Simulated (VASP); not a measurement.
# Ga16SbN15 (a cell with a defect) in VASP: relaxation of the atoms with PBE

Aim: the relaxation of the atoms of Ga16SbN15 (a cell with a defect) with PBE.

Everything below comes from runs of VASP 6.6.1. Logs are shortened: lines on timing, memory, paths and dates and some standing lists are left out, and cuts for length are marked.

### Step 1. The cell of the first run

The cell holds a defect, 32 atoms: a = 7.878 Å, b = 7.878 Å, c = 7.878 Å, α = 109.47°, β = 109.47°, γ = 109.47°.

### Step 2. Relaxation of the atoms, PBE

Contents of INCAR:

```
SYSTEM = Ga16SbN15
PREC = Accurate
ENCUT = 520
EDIFF = 1E-7
ISMEAR = 0
SIGMA = 0.01
LREAL = Auto
LASPH = .TRUE.
NELM = 60
ALGO = Normal
ISIF = 2
LWAVE = .FALSE.
LCHARG = .FALSE.
GGA = PE
IBRION = 2
NSW = 65
EDIFFG = -0.025
KPAR = 2
```

Contents of KPOINTS:

```
Automatic mesh
0
Gamma
  2 2 2
  0.5 0.5 0.5
```

Contents of POSCAR:

```
Ga16SbN15
1.0
    4.5484769843      4.5484769843     -4.5484769843
   -4.5484769843     -4.5484769843     -4.5484769843
   -4.5484769843      4.5484769843      4.5484769843
Ga Sb N
16 1 15
Direct
    0.2500000000      0.0000000000      0.7500000000
    0.5000000000      0.7500000000      0.7500000000
    0.7500000000      0.5000000000      0.7500000000
    0.7500000000      0.0000000000      0.2500000000
    0.0000000000      1.0000000000      0.0000000000
    0.2500000000      0.7500000000      0.0000000000
    0.5000000000      0.5000000000      0.0000000000
    0.7500000000      0.2500000000      0.0000000000
    0.0000000000      0.2500000000      0.7500000000
    0.5000000000      0.0000000000      0.5000000000
    0.7500000000      0.7500000000      0.5000000000
    0.0000000000      0.7500000000      0.2500000000
    0.2500000000      0.5000000000      0.2500000000
    0.5000000000      0.2500000000      0.2500000000
    0.0000000000      0.5000000000      0.5000000000
    0.2500000000      0.2500000000      0.5000000000
    0.2500000000      0.0000000000      0.0000000000
    0.5000000000      0.7500000000      0.0000000000
    0.7500000000      0.5000000000      0.0000000000
    0.7500000000      0.0000000000      0.5000000000
    0.0000000000      0.0000000000      0.2500000000
    0.2500000000      0.7500000000      0.2500000000
    0.5000000000      0.5000000000      0.2500000000
    0.7500000000      0.2500000000      0.2500000000
    0.0000000000      0.2500000000      0.0000000000
    0.5000000000      0.0000000000      0.7500000000
    0.7500000000      0.7500000000      0.7500000000
    0.0000000000      0.7500000000      0.5000000000
    0.2500000000      0.5000000000      0.5000000000
    0.5000000000      0.2500000000      0.5000000000
    0.0000000000      0.5000000000      0.7500000000
    0.2500000000      0.2500000000      0.7500000000
```

Potentials or basis: VASP PAW PBE potentials, release 64 (Ga_d, Sb, N).

The run is started by

```console
$ cat potpaw_PBE.64/Ga_d/POTCAR potpaw_PBE.64/Sb/POTCAR potpaw_PBE.64/N/POTCAR > POTCAR
$ mpirun -np 4 vasp_std > vasp.out
```

OUTCAR:

```text
SYSTEM = Ga16SbN15
   PREC = Accurate
   ENCUT = 520
   EDIFF = 1E-7
   ISMEAR = 0
   LREAL = Auto
   LASPH = .TRUE.
   NELM = 60
   ISIF = 2
   GGA = PE
   IBRION = 2
   NSW = 65
   EDIFFG = -0.025

 ion  position               nearest neighbor table
   1  0.250  0.000  0.750-  17 1.97  26 1.97  28 1.97  32 1.97
   2  0.500  0.750  0.750-  18 1.97  26 1.97  27 1.97  29 1.97
   3  0.750  0.500  0.750-  19 1.97  27 1.97  30 1.97  31 1.97
   4  0.750  0.000  0.250-  18 1.97  20 1.97  21 1.97  24 1.97
   5  0.000  0.000  0.000-  17 1.97  21 1.97  25 1.97  27 1.97
   6  0.250  0.750  0.000-  17 1.97  18 1.97  22 1.97  31 1.97
[... 24 lines left out ...]
  31  0.000  0.500  0.750-   3 1.97   6 1.97   9 1.97  15 1.97
  32  0.250  0.250  0.750-   1 1.97   7 1.97   9 1.97  16 1.97

  LATTYP: Found a body centered cubic cell.
 ALAT       =     9.0969539686

  Lattice vectors:

 A1 = (   4.5484769843,   4.5484769843,  -4.5484769843)
 A2 = (  -4.5484769843,  -4.5484769843,  -4.5484769843)
 A3 = (  -4.5484769843,   4.5484769843,   4.5484769843)

Analysis of symmetry for initial positions (statically):
=====================================================================
 Subroutine PRICEL returns:
 Original cell was already a primitive cell.

 Routine SETGRP: Setting up the symmetry group for a
 body centered cubic supercell.

 Subroutine GETGRP returns: Found 24 space group operations
 (whereof  6 operations were pure point group operations)
 out of a pool of 48 trial point group operations.

The static configuration has the point symmetry C_3v.
 The point group associated with its full space group is T_d .

Analysis of symmetry for dynamics (positions and initial velocities):
=====================================================================
 Subroutine PRICEL returns:
 Original cell was already a primitive cell.

 Routine SETGRP: Setting up the symmetry group for a
 body centered cubic supercell.

 Subroutine GETGRP returns: Found 24 space group operations
 (whereof  6 operations were pure point group operations)
 out of a pool of 48 trial point group operations.

The dynamic configuration has the point symmetry C_3v.
 The point group associated with its full space group is T_d .

 Subroutine INISYM returns: Found 24 space group operations
 (whereof  6 operations are pure point group operations),
 and found     1 'primitive' translations

----------------------------------------------------------------------------------------

                                     Primitive cell

  volume of cell :     376.4073

  direct lattice vectors                    reciprocal lattice vectors
     4.548476984  4.548476984 -4.548476984     0.000000000  0.109926906 -0.109926906
    -4.548476984 -4.548476984 -4.548476984    -0.109926906  0.000000000 -0.109926906
    -4.548476984  4.548476984  4.548476984    -0.109926906  0.109926906  0.000000000

  length of vectors
     7.878193234  7.878193234  7.878193234     0.155460121  0.155460121  0.155460121

  position of ions in fractional coordinates (direct lattice)
     0.250000000  0.000000000  0.750000000
     0.500000000  0.750000000  0.750000000
     0.750000000  0.500000000  0.750000000
     0.750000000  0.000000000  0.250000000
     0.000000000  0.000000000  0.000000000
     0.250000000  0.750000000  0.000000000
[... 24 lines left out ...]
     0.000000000  0.500000000  0.750000000
     0.250000000  0.250000000  0.750000000

  ion indices of the primitive-cell ions
   primitive index   ion index
                 1           1
                 2           2
                 3           3
                 4           4
                 5           5
                 6           6
[... 24 lines left out ...]
                31          31
                32          32

----------------------------------------------------------------------------------------

 KPOINTS: Automatic mesh

Automatic generation of k-mesh.
 Grid dimensions read from file:
 generate k-points for:    2    2    2

 Generating k-lattice:

  Cartesian coordinates                     Fractional coordinates (reciprocal lattice)
     0.000000000  0.054963453 -0.054963453     0.500000000  0.000000000  0.000000000
    -0.054963453  0.000000000 -0.054963453     0.000000000  0.500000000  0.000000000
    -0.054963453  0.054963453  0.000000000     0.000000000  0.000000000  0.500000000

  Length of vectors
     0.077730060  0.077730060  0.077730060

  Shift w.r.t. Gamma in fractional coordinates (k-lattice)
     0.500000000  0.500000000  0.500000000

 Subroutine IBZKPT returns following result:
 ===========================================

 Found      2 irreducible k-points:

 Following reciprocal coordinates:
            Coordinates               Weight
  0.250000  0.250000  0.250000      2.000000
 -0.250000  0.250000  0.250000      6.000000
   k-points           NKPTS =      2   k-points in BZ     NKDIM =      2   number of bands    NBANDS=    172
   number of dos      NEDOS =    301   number of ions     NIONS =     32
   total plane-waves  NPLWV = 216000
   dimension x,y,z NGX =    60 NGY =   60 NGZ =   60
   dimension x,y,z NGXF=   120 NGYF=  120 NGZF=  120
   ions per type =              16   1  15
   NGX,Y,Z   is equivalent  to a cutoff of  12.66, 12.66, 12.66 a.u.
   NGXF,Y,Z  is equivalent  to a cutoff of  25.32, 25.32, 25.32 a.u.
 SYSTEM =  Ga16SbN15
   PREC   = accura    normal or accurate (medium, high low for compatibility)
   ISTART =      0    job   : 0-new  1-cont  2-samecut
   ICHARG =      2    charge: 1-file 2-atom 10-const
   ISPIN  =      1    spin polarized calculation?
   LNONCOLLINEAR =      F non collinear calculations
   LSORBIT =      F    spin-orbit coupling
   LASPH  =      T    aspherical Exc in radial PAW
   ENCUT  =  520.0 eV  38.22 Ry    6.18 a.u.  14.65 14.65 14.65*2*pi/ulx,y,z
   NELM   =     60;   NELMIN=  2; NELMDL= -5     # of ELM steps
   EDIFF  = 0.1E-06   stopping-criterion for ELM
   LREAL  =      T    real-space projection
   EDIFFG = -.3E-01   stopping-criterion for IOM
   NSW    =     65    number of steps for IOM
   IBRION =      2    ionic relax: 0-MD 1-quasi-New 2-CG
   NFREE  =      1    steps in history (QN), initial steepest desc. (CG)
   ISIF   =      2    stress and relaxation
   ISYM   =      2    0-nonsym 1-usesym 2-fastsym
   POTIM  = 0.5000    time-step for ionic-motion
   TEBEG  =    0.0;   TEEND  =   0.0 temperature during run
   PSTRESS=    0.0 pullay stress
   NELECT =     288.0000    total number of electrons
   NUPDOWN=      -1.0000    fix difference up-down
   EMIN   =  10.00;   EMAX   =-10.00  energy-range for DOS
   EFERMI =   0.00;   METHOD = LEGACY
   ISMEAR =     0;   SIGMA  =   0.01  broadening in eV -4-tet -1-fermi 0-gaus
   EFERMI_NEDOS =   21; number of points for ismear=-14 and -15
   IALGO  =     38    algorithm
   IMIX   =      4    mixing-type and parameters
     AMIX     =   0.40;   BMIX     =  1.00
     AMIX_MAG =   1.60;   BMIX_MAG =  1.00
  volume/ion in A,a.u.               =      11.76        79.38
  Fermi-wavevector in a.u.,A,eV,Ry     =   1.497337  2.829557 30.504523  2.242019
  Thomas-Fermi vector in A             =   2.609238
   LORBIT       =      0    0 simple, 1 ext, 2 COOP (PROOUT), +10 PAW based schemes
   GGA     = PE    functional components
   LHFCALC =     F    Hartree Fock is set to
   AEXX    =    0.0000 exact exchange contribution
   IVDW    =     0    specifies the selected vdW correction
   LEPSILON=     F    determine dielectric tensor
   LRPA    =     F    only Hartree local field effects (RPA)
 conjugate gradient relaxation of ions
 non-spin polarized calculation
 Gauss-broadening in eV      SIGMA  =   0.01
  energy-cutoff  :      520.00
  volume of cell :      376.41
 maximum number of plane-waves:     10168
 NGX is ok and might be reduce to    60
   NGX = 29   NGY = 29   NGZ = 29

--------------------------------------- Ionic step        1  -------------------------------------------

 number of electron     288.0000329 magnetization

 Free energy of the ion-electron system (eV)
  ---------------------------------------------------
  ext. energy  EPLUGINS =         0.00000000
  ---------------------------------------------------
  free energy    TOTEN  =      -173.85966822 eV

  energy without entropy =     -173.85966822  energy(sigma->0) =     -173.85966822

------------------------ aborting loop because EDIFF is reached ----------------------------------------

  FORCE on cell =-STRESS in cart. coord.  units (eV):
  Direction    XX          YY          ZZ          XY          YZ          ZX
  --------------------------------------------------------------------------------------
  -------------------------------------------------------------------------------------
  Total       48.6287055     48.6287055     48.6287055      0.0000000      0.0000000      0.0000000
  in kB      206.9880604    206.9880604    206.9880604      0.0000000      0.0000000      0.0000000
  external PRESSURE =     206.9880604 kB  Pullay stress =       0.0000000 kB
[... 179 lines left out ...]
  FREE ENERGIE OF THE ION-ELECTRON SYSTEM (eV)
  ---------------------------------------------------
  free  energy   TOTEN  =      -182.9804541770 eV

  energy  without entropy=     -182.9804541770  energy(sigma->0) =     -182.98045418

[... ionic steps 4 to 9 ...]

--------------------------------------- Ionic step       10  -------------------------------------------

 number of electron     288.0000038 magnetization

------------------------ aborting loop because EDIFF is reached ----------------------------------------
[... 127 lines left out ...]
--------------------------------------- Ionic step       12  -------------------------------------------

 number of electron     288.0000059 magnetization

 Free energy of the ion-electron system (eV)
  ---------------------------------------------------
  ext. energy  EPLUGINS =         0.00000000
  ---------------------------------------------------
  free energy    TOTEN  =      -184.22376791 eV

  energy without entropy =     -184.22376791  energy(sigma->0) =     -184.22376791

 E-fermi :   6.3846     XC(G=0): -11.6997

 val. band max:        6.3138891211   @ k =   0.2500   0.2500   0.2500
 cond. band min:       8.4205935034   @ k =  -0.2500   0.2500   0.2500
 fundamental gap:      2.1067043822
 Fermi energy:         6.3846252772

 k-point     1 :       0.2500    0.2500    0.2500
  band No.  band energies     occupation
      1      -9.8783      2.00000
      2      -9.8783      2.00000
      3      -9.8783      2.00000
      4      -9.6603      2.00000
      5      -9.4502      2.00000
      6      -9.4502      2.00000
[... 148 lines left out ...]
    155      11.0093      0.00000
    156      11.0093      0.00000

 k-point     2 :      -0.2500    0.2500    0.2500
  band No.  band energies     occupation
      1     -10.1374      2.00000
      2      -9.7109      2.00000
      3      -9.6548      2.00000
      4      -9.5664      2.00000
      5      -9.5664      2.00000
      6      -9.4727      2.00000
[... 148 lines left out ...]
    155      11.1463      0.00000
    156      11.6913      0.00000
 [bands above 156 left out]

------------------------ aborting loop because EDIFF is reached ----------------------------------------

  FORCE on cell =-STRESS in cart. coord.  units (eV):
  Direction    XX          YY          ZZ          XY          YZ          ZX
  --------------------------------------------------------------------------------------
  -------------------------------------------------------------------------------------
  Total       28.1166687     28.1166687     28.1166687     -0.0000000      0.0000000      0.0000000
  in kB      119.6785863    119.6785863    119.6785863     -0.0000000      0.0000000      0.0000000
  external PRESSURE =     119.6785863 kB  Pullay stress =       0.0000000 kB
[... 47 lines left out ...]
  FREE ENERGIE OF THE ION-ELECTRON SYSTEM (eV)
  ---------------------------------------------------
  free  energy   TOTEN  =      -184.2237679065 eV

  energy  without entropy=     -184.2237679065  energy(sigma->0) =     -184.22376791

 reached required accuracy - stopping structural energy minimisation
```

It took 28 min on 4 MPI ranks of Intel Xeon Platinum 8375C at 2.90GHz (Ice Lake), shared host; peak memory 0.4 GiB.

Results:

```
Free energy                  : -184.2238 eV
Energy gained by relaxing    : 323.9 meV/atom
Ionic steps                  : 12
Pressure after relaxing      : 12.0 GPa
Largest force after relaxing : 0.018 eV/Å
Band gap on the k mesh       : 2.11 eV
```

Forces in eV/Å, atoms in the order of the input:
```
Ga  -0.011  0.011  0.011
Ga   0.006  0.003 -0.003
Ga   0.003 -0.003  0.006
Ga   0.003  0.006 -0.003
Ga   0.011  0.011 -0.011
Ga  -0.011 -0.011 -0.011
Ga  -0.003 -0.003 -0.006
Ga   0.003  0.003 -0.006
Ga  -0.003 -0.006 -0.003
Ga  -0.003  0.006  0.003
Ga   0.003 -0.006  0.003
Ga  -0.003  0.003  0.006
Ga  -0.006 -0.003 -0.003
Ga   0.011 -0.011  0.011
Ga   0.006 -0.003  0.003
Ga  -0.006  0.003  0.003
Sb   0.000  0.000  0.000
N    0.000  0.000  0.003
N    0.000  0.000  0.000
N    0.000  0.000  0.000
N    0.000 -0.003  0.000
N    0.003  0.000  0.000
N    0.000  0.003  0.000
N   -0.003  0.000  0.000
N    0.000  0.000  0.003
N    0.000 -0.003  0.000
N   -0.003  0.000  0.000
N    0.000  0.000 -0.003
N    0.000  0.000  0.000
N    0.000  0.000 -0.003
N    0.000  0.003  0.000
N    0.003  0.000  0.000
```

The path:
| step | energy change (eV) | largest force (eV/Å) | pressure (GPa) |
| --- | --- | --- | --- |
| 1 | 0.0000 | 15.4816 | 20.70 |
| 2 | -4.6946 | 3.2989 | 13.46 |
| 3 | -9.1208 | 1.6662 | 13.42 |
| 4 | -9.1119 | 1.7288 | 13.25 |
| 5 | -9.1239 | 1.6883 | 13.35 |
| 6 | -10.2226 | 0.3279 | 12.42 |
| 7 | -10.2750 | 0.3909 | 12.30 |
| 8 | -10.3349 | 0.1537 | 12.03 |
| 9 | -10.3442 | 0.2188 | 11.89 |
| 10 | -10.3622 | 0.0656 | 11.95 |
| 11 | -10.3633 | 0.0449 | 11.96 |
| 12 | -10.3641 | 0.0184 | 11.97 |

Final structure:
```yaml
crystal:
  lattice:
    - [4.54848, 4.54848, -4.54848]
    - [-4.54848, -4.54848, -4.54848]
    - [-4.54848, 4.54848, 4.54848]
  atoms:
    - { symbol: Ga, position: [0.25000, 0.00000, 0.69816] }
    - { symbol: Ga, position: [0.49005, 0.74635, 0.74635] }
    - { symbol: Ga, position: [0.75630, 0.50630, 0.75995] }
    - { symbol: Ga, position: [0.74370, 0.00000, 0.25365] }
    - { symbol: Ga, position: [0.94816, 0.00000, 0.00000] }
    - { symbol: Ga, position: [0.25000, 0.69816, 0.00000] }
    - { symbol: Ga, position: [0.50365, 0.49370, 0.00000] }
    - { symbol: Ga, position: [0.74370, 0.25365, 0.00000] }
    - { symbol: Ga, position: [0.99635, 0.24005, 0.74635] }
    - { symbol: Ga, position: [0.50365, 0.00000, 0.49370] }
    - { symbol: Ga, position: [0.75630, 0.75995, 0.50630] }
    - { symbol: Ga, position: [0.99635, 0.74635, 0.24005] }
    - { symbol: Ga, position: [0.25000, 0.49370, 0.25365] }
    - { symbol: Ga, position: [0.55184, 0.30184, 0.30184] }
    - { symbol: Ga, position: [0.00995, 0.50630, 0.50630] }
    - { symbol: Ga, position: [0.25000, 0.25365, 0.49370] }
    - { symbol: Sb, position: [0.25000, 0.00000, 0.00000] }
    - { symbol: N, position: [0.50810, 0.74108, 0.00000] }
    - { symbol: N, position: [0.75000, 0.50000, 0.00000] }
    - { symbol: N, position: [0.75000, 0.00000, 0.50000] }
    - { symbol: N, position: [0.99108, 0.00000, 0.25810] }
    - { symbol: N, position: [0.25000, 0.74108, 0.25810] }
    - { symbol: N, position: [0.50892, 0.51702, 0.25892] }
    - { symbol: N, position: [0.76702, 0.25892, 0.25892] }
    - { symbol: N, position: [0.99108, 0.25810, 0.00000] }
    - { symbol: N, position: [0.50810, 0.00000, 0.74108] }
    - { symbol: N, position: [0.73298, 0.74190, 0.74190] }
    - { symbol: N, position: [0.99190, 0.74190, 0.48298] }
    - { symbol: N, position: [0.25000, 0.50000, 0.50000] }
    - { symbol: N, position: [0.50892, 0.25892, 0.51702] }
    - { symbol: N, position: [0.99190, 0.48298, 0.74190] }
    - { symbol: N, position: [0.25000, 0.25810, 0.74108] }
```

Caveat: spin-orbit coupling is left out, which moves the levels of the heavy elements.
